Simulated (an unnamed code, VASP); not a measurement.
# TiS2: VASP beside the unnamed code, part 2 of 2

Aim: how closely do two programs agree when they are given the same cell, functional and k mesh? The cell is taken from a series of VASP runs on this material, whose earlier steps may have relaxed, scaled or displaced it; both programs get it as it stands.

VASP 6.6.1 and the unnamed code.

So far: Starting point; the unnamed code: band structure, PBE; VASP: band structure, PBE; Differences.

## (5) VASP: band structure, PBE, spin-orbit coupling

Level of this step: PBE, spin-orbit coupling, no spin polarisation; plane waves and PAW (Ti_sv, S) (VASP).

With cell and atoms fixed, the geometry can't cause a difference; cores, projectors, grids and the points listed under the comparison can.

INCAR reads:

```
SYSTEM = TiS2
PREC = Accurate
ENCUT = 400
EDIFF = 1E-06
NELM = 100
ISMEAR = 0
SIGMA = 0.02
LREAL = .FALSE.
ALGO = Normal
GGA = PE
LNONCOLLINEAR = .TRUE.
MAGMOM = 0 0 0 0 0 0 0 0 0
NBANDS = 36
GGA_COMPAT = .FALSE.
LASPH = .TRUE.
LSORBIT = .TRUE.
LMAXMIX = 4
LORBIT = 11
LWAVE = .FALSE.
LCHARG = .FALSE.
KPAR = 4
ISIF = 2
```

POSCAR reads:

```
TiS2
1.0
    3.4120001400      0.0000000000      0.0000000000
   -1.7060000700      2.9548787990      0.0000000000
    0.0000000000      0.0000000000      5.6950000000
Ti S
1 2
Direct
    0.0000000000      0.0000000000      0.0000000000
    0.3333333330      0.6666666670      0.2482062138
    0.6666666670      0.3333333330      0.7517937862
```

KPOINTS reads:

```
Automatic mesh
0
Gamma
10 10 6
0 0 0
```

KPOINTS_OPT reads:

```
Line mode
16
Line-mode
Reciprocal
  0.00000000   0.00000000   0.00000000 GAMMA
  0.50000000   0.00000000   0.00000000 M

  0.50000000   0.00000000   0.00000000 M
  0.33333333   0.33333333   0.00000000 K

  0.33333333   0.33333333   0.00000000 K
  0.00000000   0.00000000   0.00000000 GAMMA

  0.00000000   0.00000000   0.00000000 GAMMA
  0.00000000   0.00000000   0.50000000 A

  0.00000000   0.00000000   0.50000000 A
  0.50000000   0.00000000   0.50000000 L

  0.50000000   0.00000000   0.50000000 L
  0.33333333   0.33333333   0.50000000 H

  0.33333333   0.33333333   0.50000000 H
  0.00000000   0.00000000   0.50000000 A

  0.50000000   0.00000000   0.50000000 L
  0.50000000   0.00000000   0.00000000 M

  0.33333333   0.33333333   0.00000000 K
  0.33333333   0.33333333   0.50000000 H
```

Potentials, in the order of the species: Ti_sv and S (PBE family, release 64).

On the command line:

```sh
$ mpirun -np 4 vasp_ncl
```

Numbers of over 12 decimals in the logs are rounded to 6 here.

The log of the run:

```text
[... set-up lines as in an earlier step ...]
 entering main loop
       N       E                     dE             d eps       ncg     rms          rms(c)
DAV:   1     0.231240336653E+03    0.23124E+03   -0.95414E+03  5200   0.114E+03
DAV:   2     0.606695522122E+01   -0.22517E+03   -0.21246E+03  5536   0.350E+02
DAV:   3    -0.217795766002E+02   -0.27847E+02   -0.26883E+02  7812   0.119E+02
DAV:   4    -0.236579171322E+02   -0.18783E+01   -0.18722E+01  7452   0.268E+01
[...]
DAV:  15    -0.199317421458E+02   -0.45589E-05   -0.51683E-06  5872   0.198E-02    0.338E-02
DAV:  16    -0.199317380503E+02    0.40955E-05   -0.79397E-06  5840   0.386E-02    0.883E-03
DAV:  17    -0.199317375832E+02    0.46715E-06   -0.24600E-06  5588   0.128E-02
   1 F= -.19931738E+02 E0= -.19931698E+02  d E =-.794622E-04  mag=    -0.0000    -0.0000    -0.0000
 Start KPOINTS_OPT (optional k-point list driver)
k-point batch [1-72\144]
       N       E                     dE             ncg
DAV:   1    -0.145320393010E+04   -0.27683E+05     5208
DAV:   2    -0.174005114084E+05   -0.15947E+05     5692
DAV:   3    -0.192129969622E+05   -0.18125E+04     7524
DAV:   4    -0.193710484061E+05   -0.15805E+03     7256
DAV:   5    -0.193788795167E+05   -0.78311E+01     7124
DAV:   6    -0.193789808787E+05   -0.10136E+00     7096
DAV:   7    -0.193789838715E+05   -0.29928E-02     7396
DAV:   8    -0.193789839139E+05   -0.42438E-04     7008
DAV:   9    -0.193789839147E+05   -0.79383E-06     4076
k-point batch [73-144\144]
       N       E                     dE             ncg
DAV:   1    -0.226110728101E+04   -0.52995E+05     5208
DAV:   2    -0.177264888446E+05   -0.15465E+05     5588
DAV:   3    -0.195355709563E+05   -0.18091E+04     7420
DAV:   4    -0.196836644914E+05   -0.14809E+03     7508
[...]
DAV:   8    -0.196915914266E+05   -0.62938E-04     7036
DAV:   9    -0.196915914280E+05   -0.13691E-05     3964
DAV:  10    -0.196915914282E+05   -0.20999E-06     3488
```

From OUTCAR (step 5):

```text
  Total        0.1295435      0.1295435      0.6496142      0.0000000      0.0000000      0.0000000
  in kB        3.6147961      3.6147961     18.1269056      0.0000000      0.0000000      0.0000000
  external PRESSURE =       8.4521659 kB  Pullay stress =       0.0000000 kB

 POSITION                                       TOTAL-FORCE (eV/Angst)
 -----------------------------------------------------------------------------------
      0.00000      0.00000      0.00000        -0.000000      0.000000      0.000000
     -0.00000      1.96992      1.41353        -0.000000      0.000000      0.001149
      1.70600      0.98496      4.28147         0.000000     -0.000000     -0.001149
 -----------------------------------------------------------------------------------
    total drift:                                0.000000     -0.000000     -0.000000

  FREE ENERGIE OF THE ION-ELECTRON SYSTEM (eV)
  ---------------------------------------------------
  free  energy   TOTEN  =       -19.9317375832 eV

  energy  without entropy=      -19.9316581210  energy(sigma->0) =      -19.93169785

 magnetization (x)
# of ion       s       p       d       tot
------------------------------------------
    1        0.000   0.000   0.000   0.000
    2       -0.000  -0.000   0.000  -0.000
    3       -0.000  -0.000   0.000  -0.000
--------------------------------------------------
tot         -0.000  -0.000   0.000  -0.000

 magnetization (y)
# of ion       s       p       d       tot
------------------------------------------
    1        0.000   0.000   0.000   0.000
    2        0.000   0.000   0.000   0.000
    3       -0.000  -0.000   0.000  -0.000
--------------------------------------------------
tot          0.000  -0.000   0.000  -0.000

 magnetization (z)
# of ion       s       p       d       tot
------------------------------------------
    1        0.000  -0.000   0.000   0.000
    2        0.000   0.000   0.000   0.000
    3        0.000   0.000   0.000   0.000
--------------------------------------------------
tot          0.000  -0.000   0.000   0.000

[... 1 part as in an earlier step ...]

[... 2 further parts left out ...]
[key lines of the parts left out:]
E-fermi :   5.4555
```

The run ends at a pressure of 0.85 GPa, with forces up to 0.0011 eV/Å.

## (6) the unnamed code: band structure, PBE, spin-orbit coupling

The same cell, functional, mesh and smearing now go to the unnamed code, which takes its cutoff from its data sets.

The cell is taken from a series of VASP runs on this material, whose earlier steps may have relaxed, scaled or displaced it; both programs get it as it stands.

input.yaml reads:

```yaml
crystal:
  lattice:
    - [3.41200014, 0.0, 0.0]
    - [-1.70600007, 2.954878799, 0.0]
    - [0.0, 0.0, 5.695]
  atoms:
    - { symbol: Ti, position: [0.0, 0.0, 0.0] }
    - { symbol: S, position: [0.333333333, 0.666666667, 0.2482062138] }
    - { symbol: S, position: [0.666666667, 0.333333333, 0.7517937862] }
hamiltonian:
  xc: pbe
  pseudopotentials: { kind: paw_fr }
magnetization:
  noncollinear: true
  spin_orbit: true
kpoints:
  mp_grid: { grid: [10, 10, 6] }
  band_path:
    path:
      - [0.0, 0.0, 0.0]
      - [0.13333, 0.0, 0.0]
      - [0.3, 0.0, 0.0]
      - [0.46667, 0.0, 0.0]
      - [0.46667, 0.06667, 0.0]
      - [0.41111, 0.17778, 0.0]
      - [0.35556, 0.28889, 0.0]
      - [0.28889, 0.28889, 0.0]
      - [0.17778, 0.17778, 0.0]
      - [0.06667, 0.06667, 0.0]
      - [0.0, 0.0, 0.03333]
      - [0.0, 0.0, 0.2]
      - [0.0, 0.0, 0.36667]
      - [0.0, 0.0, 0.5]
      - [0.16667, 0.0, 0.5]
      - [0.3, 0.0, 0.5]
      - [0.46667, 0.0, 0.5]
      - [0.46667, 0.06667, 0.5]
      - [0.41111, 0.17778, 0.5]
      - [0.35556, 0.28889, 0.5]
      - [0.28889, 0.28889, 0.5]
      - [0.17778, 0.17778, 0.5]
      - [0.06667, 0.06667, 0.5]
      - [0.5, 0.0, 0.46667]
      - [0.5, 0.0, 0.3]
      - [0.5, 0.0, 0.13333]
      - [0.33333, 0.33333, 0.0]
      - [0.33333, 0.33333, 0.16667]
      - [0.33333, 0.33333, 0.33333]
      - [0.33333, 0.33333, 0.5]
    npoints: 1
scf:
  occupations: { method: gaussian, width: 0.02 }
  n_extra_bands: 14
output:
  forces: true
  stress: true
  eigenvalues: true
```

On the command line:

```sh
$ dft run input.yaml --threads 2 --pin off --max-ram 4608MiB --backend cpu --events-out ev --progress --plain --runs-dir out
```

The log of the run:

```text
[...]
non-collinear run that drives no moment, with spin-orbit: no starting moment large enough to seed its density (crystal.atoms[].spin), no starting occupations that ask for one, no magnetisation constraint and no magnetic field, so the semilocal B_xc is pinned to zero
Crystal: 3 atoms, lattice volume = 57.417 Å³
[...]
k-point 0: bands = [... 20 lower, 7.8493, 7.8493, 7.8934, 7.8934, 8.2727, 8.2727, 8.2750, 8.2750, ... 10 higher]
  k-point 1: bands = [... 20 lower, 7.7765, 7.7765, 7.8493, 7.8493, 8.2694, 8.2694, 8.2712, 8.2712, ... 10 higher]
  k-point 2: bands = [... 20 lower, 7.6908, 7.6908, 7.7649, 7.7649, 8.2608, 8.2608, 8.2622, 8.2622, ... 10 higher]
  k-point 71: bands = [... 20 lower, 5.6236, 5.6236, 5.6408, 5.6408, 8.8869, 8.8869, 9.1956, 9.1956, ... 10 higher]
[key lines of the parts left out:]
SCF converged after 9 iterations
Magnetization: |M| = 0.0000 μB,  M = (+0.0000, +0.0000, +0.0000) μB
Free energy (F): -4307.747975 eV
Fermi energy:    7.826678 eV
P = ⅓ Tr σ = 1.0530 GPa (10.530 kbar)
```

The job ended after 35 s (2 threads of Arm Neoverse N1, shared host; peak memory 0.58 GiB).

## (7) Comparison

What differs besides the data sets and the points named for the pairs above, as far as they apply: spin-orbit coupling enters by fully relativistic files in the unnamed code and inside the spheres in VASP. Total energies have different zeros and are not compared.

Both answers:

```
      quantity  unnamed  VASP  difference
pressure (GPa)    1.05  0.85       +0.21
```

At this near-relaxed geometry the largest component of a force difference is 16 meV/Å. Levels from 3 eV below to 2 eV above the Fermi level differ by 4 meV r.m.s. and 9 meV at most; each VASP level is matched to the nearest of the unnamed code, which flatters the figure a little.

## (8) Outcome

```json
{
  "r.m.s. difference of levels near the Fermi level (band structure, PBE)": "4.4 meV",
  "r.m.s. force difference (band structure, PBE)": "7.0 meV/Å",
  "r.m.s. difference of levels near the Fermi level (band structure, PBE, spin-orbit coupling)": "4.1 meV",
  "r.m.s. force difference (band structure, PBE, spin-orbit coupling)": "7.3 meV/Å"
}
```

The r.m.s. force difference is 7.3 meV/Å (band structure, PBE, spin-orbit coupling), within the 12 meV/Å picked in this series as the mark of a large difference. 2 further runs of this series are not shown here. How closely two codes agree says nothing of how well the functional describes the real material.

[Lines on the potential files, build, host, timing and source positions are cut from VASP's logs without a mark.]

[Logs are printed without paths, hosts, clocks, repeated set-up lines and the standing remarks that a program may print on its own settings, such as how far it seeks lower states.]

[Hosts, paths, dates, database ids (printed as entryN), source tags and the programs' standing remarks are cut or masked in the printed files.]
